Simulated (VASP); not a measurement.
# SrIr2 (Fd-3m) in VASP: notebook

SrIr2 is run at these levels: r2SCAN; tasks: single point.

All numbers are computed with VASP 6.6.1; they aren't measurements. Logs are shortened: lines on timing, memory, paths and dates and some standing lists are left out, and cuts for length are marked.

## Step 1: The cell of the first run

It takes space group Fd-3m (No. 227, cubic). The conventional cell has a = 7.540 Å, b = 7.540 Å, c = 7.540 Å, α = 90.00°, β = 90.00°, γ = 90.00°. Sr (site symmetry -43m) has 12 Ir at 3.13 Å and 4 Sr at 3.26 Å within 4.1 Å. Within 3.5 Å of Ir (site symmetry -3m) lie 6 Ir at 2.67 Å and 6 Sr at 3.13 Å.

## Step 2: Single point, r2SCAN (17.86 Å³/atom)

POSCAR reads:

```
SrIr2
1.0
    0.0000000000      3.7697920057      3.7697920057
    3.7697920057      0.0000000000      3.7697920057
    3.7697920057      3.7697920057      0.0000000000
Sr Ir
2 4
Direct
    0.0000000000      0.0000000000      0.0000000000
    0.2500000000      0.2500000000      0.2500000000
    0.6250000000      0.6250000000      0.6250000000
    0.1250000000      0.6250000000      0.6250000000
    0.6250000000      0.6250000000      0.1250000000
    0.6250000000      0.1250000000      0.6250000000
```

INCAR.step1 reads:

```
PREC     = Accurate       # precision mode
ENCUT    = 520            # plane-wave cutoff, eV
ISMEAR   = 0              # smearing method
SIGMA    = 0.1            # smearing width, eV
LREAL    = False          # projectors in reciprocal space
LASPH    = True           # aspherical terms in the spheres
NELM     = 80             # most SCF steps
NBANDS   = 37             # bands
GGA      = PE             # functional
ALGO     = Normal         # electronic algorithm
EDIFF    = 1E-4           # SCF threshold, eV
LWAVE    = True           # write WAVECAR
LCHARG   = False          # write CHGCAR
```

INCAR.step2 reads:

```
PREC     = Accurate       # precision mode
ENCUT    = 520            # plane-wave cutoff, eV
EDIFF    = 1E-6           # SCF threshold, eV
ISMEAR   = 0              # smearing method
SIGMA    = 0.1            # smearing width, eV
LREAL    = False          # projectors in reciprocal space
LASPH    = True           # aspherical terms in the spheres
NELM     = 80             # most SCF steps
ALGO     = Normal         # electronic algorithm
ISIF     = 2              # what is computed and relaxed
LWAVE    = False          # write WAVECAR
LCHARG   = False          # write CHGCAR
METAGGA  = R2SCAN         # meta-GGA
LMIXTAU  = True         
NBANDS   = 37             # bands
ISTART   = 1
```

KPOINTS reads:

```
Automatic mesh
0
Gamma
  8 8 8
```

Potentials or basis: VASP PAW PBE potentials, release 64 (Sr_sv, Ir).

Started as:

```bash
$ cat potpaw_PBE.64/Sr_sv/POTCAR potpaw_PBE.64/Ir/POTCAR > POTCAR
$ cp INCAR.step1 INCAR
$ mpirun -np 1 vasp_std > vasp.out
$ cp INCAR.step2 INCAR
$ mpirun -np 1 vasp_std > vasp.out
```

OUTCAR:

```text
PREC = Accurate
   ENCUT = 520
   EDIFF = 1E-6
   ISMEAR = 0
   LREAL = False
   LASPH = True
   NELM = 80
   ISIF = 2
   METAGGA = R2SCAN
   ISTART = 1

 ion  position               nearest neighbor table
   1  0.000  0.000  0.000-   3 3.13   5 3.13   6 3.13   3 3.13   4 3.13   5 3.13   3 3.13   4 3.13
                             6 3.13   4 3.13   5 3.13   6 3.13   2 3.26   2 3.26   2 3.26   2 3.26
   2  0.250  0.250  0.250-   3 3.13   5 3.13   6 3.13   4 3.13   4 3.13   6 3.13   3 3.13   4 3.13
                             5 3.13   3 3.13   5 3.13   6 3.13   1 3.26   1 3.26   1 3.26   1 3.26
   3  0.625  0.625  0.625-   4 2.67   5 2.67   6 2.67   5 2.67   6 2.67   4 2.67   1 3.13   2 3.13
                             1 3.13   2 3.13   1 3.13   2 3.13
   4  0.125  0.625  0.625-   3 2.67   5 2.67   6 2.67   3 2.67   5 2.67   6 2.67   2 3.13   1 3.13
                             1 3.13   2 3.13   2 3.13   1 3.13
   5  0.625  0.625  0.125-   3 2.67   3 2.67   4 2.67   6 2.67   6 2.67   4 2.67   1 3.13   2 3.13
                             1 3.13   2 3.13   1 3.13   2 3.13
   6  0.625  0.125  0.625-   3 2.67   5 2.67   3 2.67   4 2.67   5 2.67   4 2.67   2 3.13   1 3.13
                             2 3.13   2 3.13   1 3.13   1 3.13

  LATTYP: Found a face centered cubic cell.
 ALAT       =     7.5395840114

  Lattice vectors:

 A1 = (   0.0000000000,   3.7697920057,   3.7697920057)
 A2 = (   3.7697920057,   0.0000000000,   3.7697920057)
 A3 = (   3.7697920057,   3.7697920057,   0.0000000000)

Analysis of symmetry for initial positions (statically):
=====================================================================
 Subroutine PRICEL returns:
 Original cell was already a primitive cell.

 Routine SETGRP: Setting up the symmetry group for a
 face centered cubic supercell.

 Subroutine GETGRP returns: Found 48 space group operations
 (whereof 24 operations were pure point group operations)
 out of a pool of 48 trial point group operations.

The static configuration has the point symmetry T_d .
 The point group associated with its full space group is O_h .

Analysis of symmetry for dynamics (positions and initial velocities):
=====================================================================
 Subroutine PRICEL returns:
 Original cell was already a primitive cell.

 Routine SETGRP: Setting up the symmetry group for a
 face centered cubic supercell.

 Subroutine GETGRP returns: Found 48 space group operations
 (whereof 24 operations were pure point group operations)
 out of a pool of 48 trial point group operations.

The dynamic configuration has the point symmetry T_d .
 The point group associated with its full space group is O_h .

 Subroutine INISYM returns: Found 48 space group operations
 (whereof 24 operations are pure point group operations),
 and found     1 'primitive' translations

----------------------------------------------------------------------------------------

                                     Primitive cell

  volume of cell :     107.1475

  direct lattice vectors                    reciprocal lattice vectors
     0.000000000  3.769792006  3.769792006    -0.132633312  0.132633312  0.132633312
     3.769792006  0.000000000  3.769792006     0.132633312 -0.132633312  0.132633312
     3.769792006  3.769792006  0.000000000     0.132633312  0.132633312 -0.132633312

  length of vectors
     5.331290982  5.331290982  5.331290982     0.229727635  0.229727635  0.229727635

  position of ions in fractional coordinates (direct lattice)
     0.000000000  0.000000000  0.000000000
     0.250000000  0.250000000  0.250000000
     0.625000000  0.625000000  0.625000000
     0.125000000  0.625000000  0.625000000
     0.625000000  0.625000000  0.125000000
     0.625000000  0.125000000  0.625000000

  ion indices of the primitive-cell ions
   primitive index   ion index
                 1           1
                 2           2
                 3           3
                 4           4
                 5           5
                 6           6

----------------------------------------------------------------------------------------

 KPOINTS: Automatic mesh

Automatic generation of k-mesh.
 Grid dimensions read from file:
 generate k-points for:    8    8    8

 Generating k-lattice:

  Cartesian coordinates                     Fractional coordinates (reciprocal lattice)
    -0.016579164  0.016579164  0.016579164     0.125000000  0.000000000  0.000000000
     0.016579164 -0.016579164  0.016579164     0.000000000  0.125000000  0.000000000
     0.016579164  0.016579164 -0.016579164     0.000000000  0.000000000  0.125000000

  Length of vectors
     0.028715954  0.028715954  0.028715954

  Shift w.r.t. Gamma in fractional coordinates (k-lattice)
     0.000000000  0.000000000  0.000000000

 Subroutine IBZKPT returns following result:
 ===========================================

 Found     29 irreducible k-points:

 Following reciprocal coordinates:
            Coordinates               Weight
  0.000000  0.000000  0.000000      1.000000
  0.125000  0.000000  0.000000      8.000000
  0.250000  0.000000  0.000000      8.000000
  0.375000  0.000000  0.000000      8.000000
  0.500000  0.000000  0.000000      4.000000
  0.125000  0.125000  0.000000      6.000000
[... 16 lines left out ...]
  0.500000  0.250000  0.125000     48.000000
 -0.375000  0.250000  0.125000     24.000000
 [... further k-points ...]
   k-points           NKPTS =     29   k-points in BZ     NKDIM =     29   number of bands    NBANDS=     37
   number of dos      NEDOS =    301   number of ions     NIONS =      6
   total plane-waves  NPLWV =  64000
   dimension x,y,z NGX =    40 NGY =   40 NGZ =   40
   dimension x,y,z NGXF=    80 NGYF=   80 NGZF=   80
   ions per type =               2   4
   NGX,Y,Z   is equivalent  to a cutoff of  12.47, 12.47, 12.47 a.u.
   NGXF,Y,Z  is equivalent  to a cutoff of  24.95, 24.95, 24.95 a.u.
 SYSTEM =  unknown system
   PREC   = accura    normal or accurate (medium, high low for compatibility)
   ISTART =      1    job   : 0-new  1-cont  2-samecut
   ICHARG =      0    charge: 1-file 2-atom 10-const
   ISPIN  =      1    spin polarized calculation?
   LNONCOLLINEAR =      F non collinear calculations
   LSORBIT =      F    spin-orbit coupling
   LASPH  =      T    aspherical Exc in radial PAW
   ENCUT  =  520.0 eV  38.22 Ry    6.18 a.u.   9.91  9.91  9.91*2*pi/ulx,y,z
   NELM   =     80;   NELMIN=  2; NELMDL=  0     # of ELM steps
   EDIFF  = 0.1E-05   stopping-criterion for ELM
   LREAL  =      F    real-space projection
   EDIFFG = 0.1E-04   stopping-criterion for IOM
   NSW    =      0    number of steps for IOM
   IBRION =     -1    ionic relax: 0-MD 1-quasi-New 2-CG
   NFREE  =      0    steps in history (QN), initial steepest desc. (CG)
   ISIF   =      2    stress and relaxation
   ISYM   =      2    0-nonsym 1-usesym 2-fastsym
   POTIM  = 0.5000    time-step for ionic-motion
   TEBEG  =    0.0;   TEEND  =   0.0 temperature during run
   PSTRESS=    0.0 pullay stress
   NELECT =      56.0000    total number of electrons
   NUPDOWN=      -1.0000    fix difference up-down
   EMIN   =  10.00;   EMAX   =-10.00  energy-range for DOS
   EFERMI =   0.00;   METHOD = LEGACY
   ISMEAR =     0;   SIGMA  =   0.10  broadening in eV -4-tet -1-fermi 0-gaus
   EFERMI_NEDOS =   21; number of points for ismear=-14 and -15
   IALGO  =     38    algorithm
   IMIX   =      4    mixing-type and parameters
     AMIX     =   0.40;   BMIX     =  1.00
     AMIX_MAG =   1.60;   BMIX_MAG =  1.00
  volume/ion in A,a.u.               =      17.86       120.51
  Fermi-wavevector in a.u.,A,eV,Ry     =   1.318692  2.491967 23.659841  1.738949
  Thomas-Fermi vector in A             =   2.448644
   LORBIT       =      0    0 simple, 1 ext, 2 COOP (PROOUT), +10 PAW based schemes
   METAGGA = R2SCAN    functional components
   LHFCALC =     F    Hartree Fock is set to
   AEXX    =    0.0000 exact exchange contribution
   IVDW    =     0    specifies the selected vdW correction
   LEPSILON=     F    determine dielectric tensor
   LRPA    =     F    only Hartree local field effects (RPA)
 non-spin polarized calculation
 Gauss-broadening in eV      SIGMA  =   0.10
  energy-cutoff  :      520.00
  volume of cell :      107.15
 maximum number of plane-waves:      2894
   NGX = 19   NGY = 19   NGZ = 19

 number of electron      56.0000002 magnetization

 Free energy of the ion-electron system (eV)
  ---------------------------------------------------
  ext. energy  EPLUGINS =         0.00000000
  ---------------------------------------------------
  free energy    TOTEN  =      -241.44764763 eV

  energy without entropy =     -241.41821256  energy(sigma->0) =     -241.43293009

 E-fermi :   6.6396     XC(G=0): -13.1127

 val. band max:        6.6206746676   @ k =  -0.3750   0.3750   0.0000
 cond. band min:       6.6518883671   @ k =   0.5000   0.0000   0.0000
 fundamental gap:      0.0312136995
 Fermi energy:         6.6396410019

 k-point     1 :       0.0000    0.0000    0.0000
  band No.  band energies     occupation
      1     -28.8533      2.00000
      2     -28.5879      2.00000
      3     -10.6966      2.00000
      4     -10.6966      2.00000
      5     -10.6966      2.00000
      6     -10.0697      2.00000
[... 29 lines left out ...]
     36      11.8226      0.00000
     37      11.8226      0.00000

 k-point     2 :       0.1250    0.0000    0.0000
  band No.  band energies     occupation
      1     -28.8454      2.00000
      2     -28.5956      2.00000
      3     -10.7029      2.00000
      4     -10.7029      2.00000
      5     -10.6895      2.00000
      6     -10.0909      2.00000
[... 29 lines left out ...]
     36      11.6765      0.00000
     37      11.6765      0.00000

 k-point     3 :       0.2500    0.0000    0.0000
  band No.  band energies     occupation
      1     -28.8240      2.00000
      2     -28.6164      2.00000
      3     -10.7171      2.00000
      4     -10.7171      2.00000
      5     -10.7023      2.00000
      6     -10.1058      2.00000
[... 29 lines left out ...]
     36      11.3836      0.00000
     37      11.3836      0.00000

 k-point     4 :       0.3750    0.0000    0.0000
  band No.  band energies     occupation
      1     -28.7976      2.00000
      2     -28.6422      2.00000
      3     -10.7540      2.00000
      4     -10.7299      2.00000
      5     -10.7299      2.00000
      6     -10.0724      2.00000
[... 29 lines left out ...]
     36      11.1900      0.00000
     37      11.1900      0.00000
[... 683 lines left out ...]
      1     -28.8054      2.00000
      2     -28.6346      2.00000
      3     -10.8000      2.00000
      4     -10.7484      2.00000
      5     -10.5898      2.00000
      6     -10.2032      2.00000
[... 29 lines left out ...]
     36      11.2595      0.00000
     37      11.2686      0.00000

 k-point    23 :       0.5000    0.2500    0.1250
  band No.  band energies     occupation
      1     -28.7795      2.00000
      2     -28.6600      2.00000
      3     -10.8551      2.00000
      4     -10.7662      2.00000
      5     -10.5675      2.00000
      6     -10.2149      2.00000
[... 29 lines left out ...]
     36      11.1947      0.00000
     37      11.3960      0.00000

 k-point    24 :      -0.3750    0.2500    0.1250
  band No.  band energies     occupation
      1     -28.7649      2.00000
      2     -28.6744      2.00000
      3     -10.8791      2.00000
      4     -10.7738      2.00000
      5     -10.5655      2.00000
      6     -10.2098      2.00000
[... 29 lines left out ...]
     36      11.1966      0.00000
     37      12.0541      0.00000

 [... further k-points ...]
[... 5 lines left out ...]
  --------------------------------------------------------------------------------------
  -------------------------------------------------------------------------------------
  Total        8.5436860      8.5436860      8.5436860      0.0000000     -0.0000000     -0.0000000
  in kB      127.7537624    127.7537624    127.7537624      0.0000000     -0.0000000     -0.0000000
  external PRESSURE =     127.7537624 kB  Pullay stress =       0.0000000 kB

 VOLUME and BASIS-vectors are now :
 -----------------------------------------------------------------------------
  energy-cutoff  :      520.00
  volume of cell :      107.15
      direct lattice vectors                 reciprocal lattice vectors
     0.000000000  3.769792006  3.769792006    -0.132633312  0.132633312  0.132633312
     3.769792006  0.000000000  3.769792006     0.132633312 -0.132633312  0.132633312
     3.769792006  3.769792006  0.000000000     0.132633312  0.132633312 -0.132633312

 POSITION                                       TOTAL-FORCE (eV/Angst)
 -----------------------------------------------------------------------------------
      0.00000      0.00000      0.00000        -0.000000      0.000000     -0.000000
      1.88490      1.88490      1.88490         0.000000     -0.000000      0.000000
      4.71224      4.71224      4.71224         0.000000     -0.000000     -0.000000
      4.71224      2.82734      2.82734         0.000000     -0.000000     -0.000000
      2.82734      2.82734      4.71224         0.000000     -0.000000     -0.000000
      2.82734      4.71224      2.82734         0.000000     -0.000000     -0.000000
 -----------------------------------------------------------------------------------
    total drift:                                0.000000      0.000000      0.000000

  FREE ENERGIE OF THE ION-ELECTRON SYSTEM (eV)
  ---------------------------------------------------
  free  energy   TOTEN  =      -241.4476476296 eV

  energy  without entropy=     -241.4182125578  energy(sigma->0) =     -241.43293009
```

It took 3.7 min on 1 thread of Intel Xeon 6975P-C (Granite Rapids), shared host; peak memory 0.31 GiB.

Results:

```yaml
Free_energy: -241.4476 eV
Pressure: 12.8 GPa
Band_gap_on_the_k_mesh: zero (bands 28 and 29 overlap by 1.07 eV)
```

Levels at points of the mesh, in eV from the Fermi level:
```
           k point  band 26  band 27  band 28  band 29  band 30  band 31
(0.00, 0.00, 0.00)    -0.24     0.87     0.87     1.38     1.50     1.50
(0.50, 0.00, 0.00)    -0.52    -0.50     0.01     0.01     2.13     2.66
(0.50, 0.50, 0.00)    -1.83    -0.37    -0.37    -0.20    -0.20     2.19
```

Caveat: the cell stands under pressure; the PAW data sets were made with another functional, which shifts forces and pressure a little; spin-orbit coupling is left out, which moves the levels of the heavy elements.

## Step 3: Single point, r2SCAN (18.43 Å³/atom)

This run uses another cell than the first one, of 18.43 Å³/atom.

POSCAR, as its differences from that of step 2:

```diff
@@ -2,5 +2,5 @@
 1.0
-    0.0000000000      3.7697920057      3.7697920057
-    3.7697920057      0.0000000000      3.7697920057
-    3.7697920057      3.7697920057      0.0000000000
+    0.0000000000      3.8094769431      3.8094769431
+    3.8094769431      0.0000000000      3.8094769431
+    3.8094769431      3.8094769431      0.0000000000
 Sr Ir
```

INCAR.step1 reads:

```
SYSTEM = SrIr2
PREC = Accurate
ENCUT = 520
ISMEAR = 0
SIGMA = 0.1
LREAL = .False.
LASPH = .True.
NELM = 60
NBANDS = 37
GGA = PE
ALGO = Normal
EDIFF = 1E-4
LWAVE = .True.
LCHARG = .False.
```

INCAR.step2 reads:

```
SYSTEM = SrIr2
PREC = Accurate
ENCUT = 520
EDIFF = 1E-7
ISMEAR = 0
SIGMA = 0.1
LREAL = .False.
LASPH = .True.
NELM = 60
ALGO = Normal
ISIF = 2
LWAVE = .False.
LCHARG = .False.
METAGGA = R2SCAN
LMIXTAU = .True.
NBANDS = 37
ISTART = 1
```

KPOINTS reads:

```
Automatic mesh
0
Gamma
  8 8 8
  0 0 0
```

Potentials or basis: VASP PAW PBE potentials, release 64 (Sr_sv, Ir).

Started as:

```bash
$ cat potpaw_PBE.64/Sr_sv/POTCAR potpaw_PBE.64/Ir/POTCAR > POTCAR
$ cp INCAR.step1 INCAR
$ mpirun -np 1 vasp_std > vasp.out
$ cp INCAR.step2 INCAR
$ mpirun -np 1 vasp_std > vasp.out
```

Run time: 4.6 min. Hardware: 1 thread of Intel Xeon 6975P-C (Granite Rapids), shared host; peak memory 0.32 GiB.

It converged, with:

```yaml
Free_energy: -241.6503 eV
Pressure: 6.3 GPa
Band_gap_on_the_k_mesh: zero (bands 28 and 29 overlap by 1.13 eV)
```

Levels at points of the mesh, in eV from the Fermi level:
```
           k point  band 24  band 25  band 26  band 27  band 28  band 29  band 30  band 31  band 32  band 33
(0.00, 0.00, 0.00)    -0.35    -0.23    -0.23     0.94     0.94     1.33     1.48     1.48     1.48     2.53
(0.50, 0.00, 0.00)    -1.89    -0.50    -0.50    -0.47     0.01     0.01     2.07     2.53     2.76     2.76
(0.50, 0.50, 0.00)    -2.20    -1.77    -1.77    -0.35    -0.35    -0.18    -0.18     2.14     2.14     4.36
```

Caveat: the cell stands under pressure; the PAW data sets were made with another functional, which shifts forces and pressure a little; spin-orbit coupling is left out, which moves the levels of the heavy elements.

(Part 1 of 2 ends here.)

The gap in the log of VASP goes by the Fermi energy; the results here count the filled bands.